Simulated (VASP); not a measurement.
# WS2 (Tungstenite) with PBEsol: from relaxation to properties, part 5 of 8

How well does PBEsol reproduce what experiment finds for WS2 (Tungstenite)? The cell is relaxed first, and properties follow on it. The start is a cell from a database of measured crystal structures.

VASP 6.6.1, plane waves and PAW; the level of theory is named at each step.

So far, gap on the k-mesh (eV): step 2 (relaxing cell and atoms (PBEsol)) 1.21; step 5 (density of states (PBEsol)) 1.19.

The database entry behind the starting cell differs from later determinations by our own check (an axis about 1.4 % long against later determinations), so it need not match the best structure at ambient conditions.

### 6. Vibrations at Γ (PBEsol) (continued)

Level of this step: PBEsol; plane waves and PAW (W, S) (VASP).

OUTCAR, selected parts (step 6):

```text
   k-points           NKPTS =     90   k-points in BZ     NKDIM =     90   number of bands    NBANDS=     24

   NELECT =      36.0000    total number of electrons

  Total       -0.0561990     -0.0561990      0.0075347      0.0000000      0.0000000      0.0000000
  in kB       -0.8306664     -0.8306664      0.1113693      0.0000000      0.0000000      0.0000000
  external PRESSURE =      -0.5166545 kB  Pullay stress =       0.0000000 kB

 POSITION                                       TOTAL-FORCE (eV/Angst)
 -----------------------------------------------------------------------------------
     -0.00000      1.81474      3.16716        -0.000000      0.000000      0.000000
      1.57161      0.90737      9.50148        -0.000000      0.000000      0.000000
     -0.00000      1.81474      7.93393         0.000000     -0.000000     -0.001883
      1.57161      0.90737      1.59960        -0.000000     -0.000000     -0.001883
     -0.00000      1.81474     11.06904         0.000000      0.000000      0.001883
      1.57161      0.90737      4.73472        -0.000000      0.000000      0.001883
 -----------------------------------------------------------------------------------
    total drift:                               -0.000000      0.000000     -0.000000

 MACROSCOPIC STATIC DIELECTRIC TENSOR (including local field effects in DFT)
 ------------------------------------------------------
          13.339222     0.000000     0.000000
           0.000000    13.339222     0.000000
           0.000000     0.000000     5.601056
 ------------------------------------------------------

 PIEZOELECTRIC TENSOR (including local field effects)  for field in x, y, z        (C/m^2)
          XX          YY          ZZ          XY          YZ          ZX
  --------------------------------------------------------------------------------
  x     0.00000     0.00000     0.00000     0.00000     0.00000     0.00000
  y     0.00000     0.00000     0.00000     0.00000     0.00000     0.00000
  z     0.00000     0.00000     0.00000     0.00000     0.00000     0.00000

 BORN EFFECTIVE CHARGES (including local field effects) (in |e|, cummulative output)
 ---------------------------------------------------------------------------------
 ion    1
    1    -0.67339     0.00000     0.00000
    2     0.00000    -0.67339     0.00000
    3     0.00000    -0.00000    -0.42029
 ion    2
    1    -0.67339     0.00000     0.00000
    2     0.00000    -0.67339     0.00000
    3    -0.00000    -0.00000    -0.42029
 ion    3
    1     0.33669     0.00000    -0.00000
    2     0.00000     0.33669    -0.00000
    3     0.00000     0.00000     0.21015
 ion    4
    1     0.33669     0.00000     0.00000
    2     0.00000     0.33669    -0.00000
    3     0.00000     0.00000     0.21015
 ion    5
    1     0.33669     0.00000     0.00000
    2     0.00000     0.33669     0.00000
    3    -0.00000    -0.00000     0.21015
 ion    6
    1     0.33669     0.00000    -0.00000
    2     0.00000     0.33669    -0.00000
    3     0.00000     0.00000     0.21015

 Eigenvectors and eigenvalues of the dynamical matrix
 ----------------------------------------------------

   1 f  =   13.187551 THz    82.859824 2PiTHz  439.889338 cm-1    54.539302 meV
             X         Y         Z           dx          dy          dz
     -0.000000  1.814744  3.167161    -0.000000   -0.000000   -0.357342
      1.571614  0.907372  9.501483    -0.000000    0.000000    0.357342
     -0.000000  1.814744  7.933926     0.000000   -0.000000   -0.431455
      1.571614  0.907372  1.599604     0.000000    0.000000    0.431455
     -0.000000  1.814744 11.069040     0.000000   -0.000000   -0.431455
      1.571614  0.907372  4.734718     0.000000    0.000000    0.431455

   2 f  =   13.133997 THz    82.523338 2PiTHz  438.102988 cm-1    54.317823 meV
             X         Y         Z           dx          dy          dz
     -0.000000  1.814744  3.167161     0.000000    0.000000    0.359587
[...]
1.571614  0.907372  1.599604     0.000001   -0.430506    0.000000
     -0.000000  1.814744 11.069040     0.000001   -0.430506    0.000000
      1.571614  0.907372  4.734718     0.000001   -0.430506    0.000000

   9 f  =    8.940876 THz    56.177180 2PiTHz  298.235516 cm-1    36.976475 meV
             X         Y         Z           dx          dy          dz
     -0.000000  1.814744  3.167161    -0.000000    0.000000    0.000000
      1.571614  0.907372  9.501483    -0.000000   -0.000000    0.000000
     -0.000000  1.814744  7.933926    -0.500000    0.000010    0.000000
      1.571614  0.907372  1.599604    -0.500000    0.000010   -0.000000
     -0.000000  1.814744 11.069040     0.500000   -0.000010   -0.000000
      1.571614  0.907372  4.734718     0.500000   -0.000010    0.000000

  10 f  =    8.940876 THz    56.177180 2PiTHz  298.235516 cm-1    36.976475 meV
             X         Y         Z           dx          dy          dz
     -0.000000  1.814744  3.167161    -0.000000    0.000000   -0.000000
      1.571614  0.907372  9.501483     0.000000   -0.000000   -0.000000
     -0.000000  1.814744  7.933926    -0.000010   -0.500000   -0.000000
      1.571614  0.907372  1.599604    -0.000010   -0.500000   -0.000000
     -0.000000  1.814744 11.069040     0.000010    0.500000   -0.000000
      1.571614  0.907372  4.734718     0.000010    0.500000   -0.000000

  11 f  =    8.897087 THz    55.902045 2PiTHz  296.774869 cm-1    36.795378 meV
             X         Y         Z           dx          dy          dz
     -0.000000  1.814744  3.167161    -0.000000    0.000000    0.000000
      1.571614  0.907372  9.501483     0.000000    0.000000    0.000000
     -0.000000  1.814744  7.933926     0.500000   -0.000014    0.000000
      1.571614  0.907372  1.599604    -0.500000    0.000014   -0.000000
     -0.000000  1.814744 11.069040    -0.500000    0.000014    0.000000
      1.571614  0.907372  4.734718     0.500000   -0.000014    0.000000

  12 f  =    8.897087 THz    55.902045 2PiTHz  296.774869 cm-1    36.795378 meV
             X         Y         Z           dx          dy          dz
     -0.000000  1.814744  3.167161    -0.000000    0.000000   -0.000000
      1.571614  0.907372  9.501483    -0.000000    0.000000   -0.000000
     -0.000000  1.814744  7.933926     0.000014    0.500000   -0.000000
      1.571614  0.907372  1.599604    -0.000014   -0.500000   -0.000000
     -0.000000  1.814744 11.069040    -0.000014   -0.500000    0.000000
      1.571614  0.907372  4.734718     0.000014    0.500000   -0.000000

  13 f  =    0.822693 THz     5.169135 2PiTHz   27.442097 cm-1     3.402385 meV
             X         Y         Z           dx          dy          dz
     -0.000000  1.814744  3.167161    -0.000000    0.000000   -0.610169
      1.571614  0.907372  9.501483     0.000000   -0.000000    0.610169
     -0.000000  1.814744  7.933926     0.000000   -0.000000    0.252679
      1.571614  0.907372  1.599604    -0.000000    0.000000   -0.252679
     -0.000000  1.814744 11.069040     0.000000   -0.000000    0.252679
      1.571614  0.907372  4.734718    -0.000000    0.000000   -0.252679
    [... 43 further lines ...]
     -0.000000  1.814744 11.069040     0.135598    0.215123    0.000000
      1.571614  0.907372  4.734718     0.135598    0.215123    0.000000

 MACROSCOPIC STATIC DIELECTRIC TENSOR IONIC CONTRIBUTION
 ------------------------------------------------------
           0.067938    -0.000000    -0.000000
          -0.000000     0.067938    -0.000000
          -0.000000    -0.000000     0.017575
 ------------------------------------------------------

 ELASTIC MODULI CONTR FROM IONIC RELAXATION (kBar)
 Direction    XX          YY          ZZ          XY          YZ          ZX
 --------------------------------------------------------------------------------
 XX        -524.2279   -323.4923  -1111.0032      0.0000     -0.0000      0.0000
 YY        -323.4923   -524.2279  -1111.0032      0.0000      0.0000     -0.0000
 ZZ       -1111.0032  -1111.0032  -2912.1122      0.0000     -0.0000     -0.0000
 XY           0.0000      0.0000      0.0000   -100.3678     -0.0000      0.0000
 YZ           0.0000     -0.0000     -0.0000     -0.0000  -1510.1399     -0.0000
 ZX           0.0000     -0.0000     -0.0000     -0.0000     -0.0000  -1273.9287
 --------------------------------------------------------------------------------

 PIEZOELECTRIC TENSOR IONIC CONTR  for field in x, y, z        (C/m^2)
          XX          YY          ZZ          XY          YZ          ZX
  --------------------------------------------------------------------------------
  x    -0.00000     0.00000    -0.00000    -0.00000    -0.00000    -0.00000
  y    -0.00000     0.00000     0.00000    -0.00000     0.00000     0.00000
  z    -0.00000    -0.00000    -0.00000    -0.00000     0.00000     0.00000

[... 7 parts as in an earlier step ...]

[... 3 further parts left out ...]
```

Energies printed during the response cycles are not total energies of the cell.

This step gave:

| Quantity | Value |
| --- | --- |
| bands | 24 |
| irreducible k points | 90 |
| pressure of the cell | -0.05167 GPa |
| largest force of the cell | 0.001883 eV/Å |
| Fermi energy | 6.163 eV |
| conduction bottom at k | 0.1875, 0.1875, 0 |
| least direct gap at k | 0.3125, 0.3125, 0 |
| gap on the k-mesh | 1.131 eV |
| least direct gap on the k-mesh | 2.014 eV |

Electronic dielectric tensor with local fields:

```
13.34  0.00  0.00
 0.00 13.34  0.00
 0.00  0.00  5.60
```

Ionic part of the static dielectric tensor:

```
0.0679 0.0000 0.0000
0.0000 0.0679 0.0000
0.0000 0.0000 0.0176
```

Born effective charge (e), principal values of the symmetric part by kind of site:

| atom | atoms with these values | low | middle | high | mean |
| --- | --- | --- | --- | --- | --- |
| W1 | 2 | -0.6734 | -0.6734 | -0.4203 | -0.5890 |
| S3 | 4 | 0.2102 | 0.3367 | 0.3367 | 0.2945 |

In full for S3:

```
0.3367 0.0000 0.0000
0.0000 0.3367 0.0000
0.0000 0.0000 0.2102
```

Lines of the infrared spectrum (strongest = 100):

| position (cm⁻¹) | lines merged | squared mode dipole, relative |
| --- | --- | --- |
| 20 | 2 | 0.0 |
| 27 | 1 | 0.0 |
| 297 | 2 | 0.0 |
| 298 | 2 | 0.0 |
| 357 | 4 | 100 |
| 421 | 2 | 0.0 |
| 438 | 1 | 19 |
| 440 | 1 | 0.0 |

Transverse limit, no LO-TO splitting. Modes at Γ, with each element's share of the kinetic energy:

| mode | frequency (cm⁻¹) | symmetry | IR | W % | S % |
| --- | --- | --- | --- | --- | --- |
| 1 | 0.0 | acoustic | 1.0e-10 | 74 | 26 |
| 2 | 0.0 | acoustic | 1.0e-10 | 74 | 26 |
| 3 | 0.0 | acoustic | 5.6e-12 | 74 | 26 |
| 4 | 19.6 | E2g | 0 | 74 | 26 |
| 5 | 19.6 | E2g | 0 | 74 | 26 |
| 6 | 27.4 | Bg | 0 | 74 | 26 |
| 7 | 296.8 | E2u | 0 | 0 | 100 |
| 8 | 296.8 | E2u | 0 | 0 | 100 |
| 9 | 298.2 | E1g | 0 | 0 | 100 |
| 10 | 298.2 | E1g | 0 | 0 | 100 |
| 11 | 357.0 | E1u | 0.019 | 26 | 74 |
| 12 | 357.0 | E1u | 0.019 | 26 | 74 |
| 13 | 357.1 | E2g | 0 | 26 | 74 |
| 14 | 357.1 | E2g | 0 | 26 | 74 |
| 15 | 420.7 | Bu | 0 | 0 | 100 |
| 16 | 421.0 | A1g | 0 | 0 | 100 |
| 17 | 438.1 | A2u | 0.0074 | 26 | 74 |
| 18 | 439.9 | Bg | 0 | 26 | 74 |

Displacements in mode 4 (19.6 cm⁻¹), the largest set to 1:
```
W1   0.00 -1.00  0.00
W2   0.00  1.00  0.00
S3   0.00  1.00  0.00
S4   0.00 -1.00  0.00
S5   0.00  1.00  0.00
S6   0.00 -1.00  0.00
```

Displacements in mode 11 (357.0 cm⁻¹), the largest set to 1:
```
W1   0.00  0.35  0.00
W2   0.00  0.35  0.00
S3   0.00 -1.00  0.00
S4   0.00 -1.00  0.00
S5   0.00 -1.00  0.00
S6   0.00 -1.00  0.00
```

The Born charges sum to zero; the printed set may have that rule imposed, so this is no test. By the characters of their eigenvectors the optical modes sort into (cm⁻¹) Raman active: E2g 20, E1g 298, E2g 357, A1g 421; infrared active: E1u 357, A2u 438; silent: Bg 27, E2u 297, Bu 421, Bg 440. B labels carry no number here, since it depends on the setting of the axes. With a centre of inversion no mode is active in both.

Measured cost of this study's runs, whether or not they are used above (VASP, WS2, 6 atoms, cutoff 400 eV), all on 4 MPI ranks of Intel Xeon 6975P-C (Granite Rapids), shared host:

| run | level | k-mesh | runs | wall time |
| --- | --- | --- | --- | --- |
| cell relaxation | PBEsol | 7×7×2 | 1 | 54 s |
| SCF | PBEsol | 7×7×2 | 2 | 5.6 to 6.6 s each |
| SCF and bands | PBEsol | 7×7×2 | 1 | 27 s |
| SCF and DOS | PBEsol | 10×10×3 | 1 | 11 s |
| DFPT phonons and dielectric response | PBEsol | 16×16×4 | 1 | 9.9 min |
| dielectric response | PBEsol | 18×18×4 | 1 | 5.2 min |
| SCF and optical response | PBEsol | 10×10×3 | 1 | 16 s |
| SCF and bands | PBEsol, spin-orbit | 6×6×2 | 1 | 1.8 min |

[end of part 5 of 8]

[Lines on the potential files, build, host, timing and source positions are cut from VASP's logs without a mark.]

[Logs are printed without paths, hosts, clocks, repeated set-up lines and the standing remarks that a program may print on its own settings, such as how far it seeks lower states.]

[Hosts, paths, dates, database ids (printed as entryN), source tags and the programs' standing remarks are cut or masked in the printed files.]

[A measured line is paired with the nearest computed mode of its activity, which favours agreement.]

[In band tables of VASP the shares of atoms and orbitals are scaled to a sum of 1 inside the atoms' spheres.]
